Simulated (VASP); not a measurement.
# TmPd: equation of state with PBE

Crystal: TmPd.

```xyz
2
Lattice="3.4370 0.0000 0.0000 0.0000 3.4370 0.0000 0.0000 0.0000 3.4370" Properties=species:S:1:pos:R:3 pbc="T T T"
Tm    1.7185    1.7185    1.7185
Pd    0.0000    0.0000    0.0000
```

```yaml
Program: VASP 6.6.1
Task: equation of state
Functional: PBE
Potentials_or_basis: VASP PAW PBE potentials, release 64 (Tm, Pd)
Cutoff: 520 eV
k_mesh: 8 × 8 × 8
Occupations: fermi-dirac, width 0.05 eV
Spin: collinear spin, ferromagnetic start
Starting_moments: "[2.0, 0.0] μB"
```

```json
{
 "Equilibrium volume": "21.58 Å³/atom (rough: see the caveat)",
 "Bulk modulus": "74 GPa (rough)"
}
```

Energy against volume, from the lowest point:
| volume (Å³/atom) | energy (meV/atom) |
| --- | --- |
| 19.083 | 84.36 |
| 19.489 | 56.88 |
| 19.895 | 35.54 |
| 20.301 | 19.72 |
| 20.707 | 8.85 |
| 21.113 | 2.43 |
| 21.519 | 0.00 |

All runs of the series together: 8.2 min on 1 thread of Intel(R) Xeon(R) 6975P-C (Granite Rapids) (shared host).

Caveat: the magnetic or orbital state may not be the lowest; the minimum lies near or beyond the end of the volumes run; without U or exact exchange the f levels are misplaced, which can shift volumes. The state reached can hang on the start; a lower one may exist.
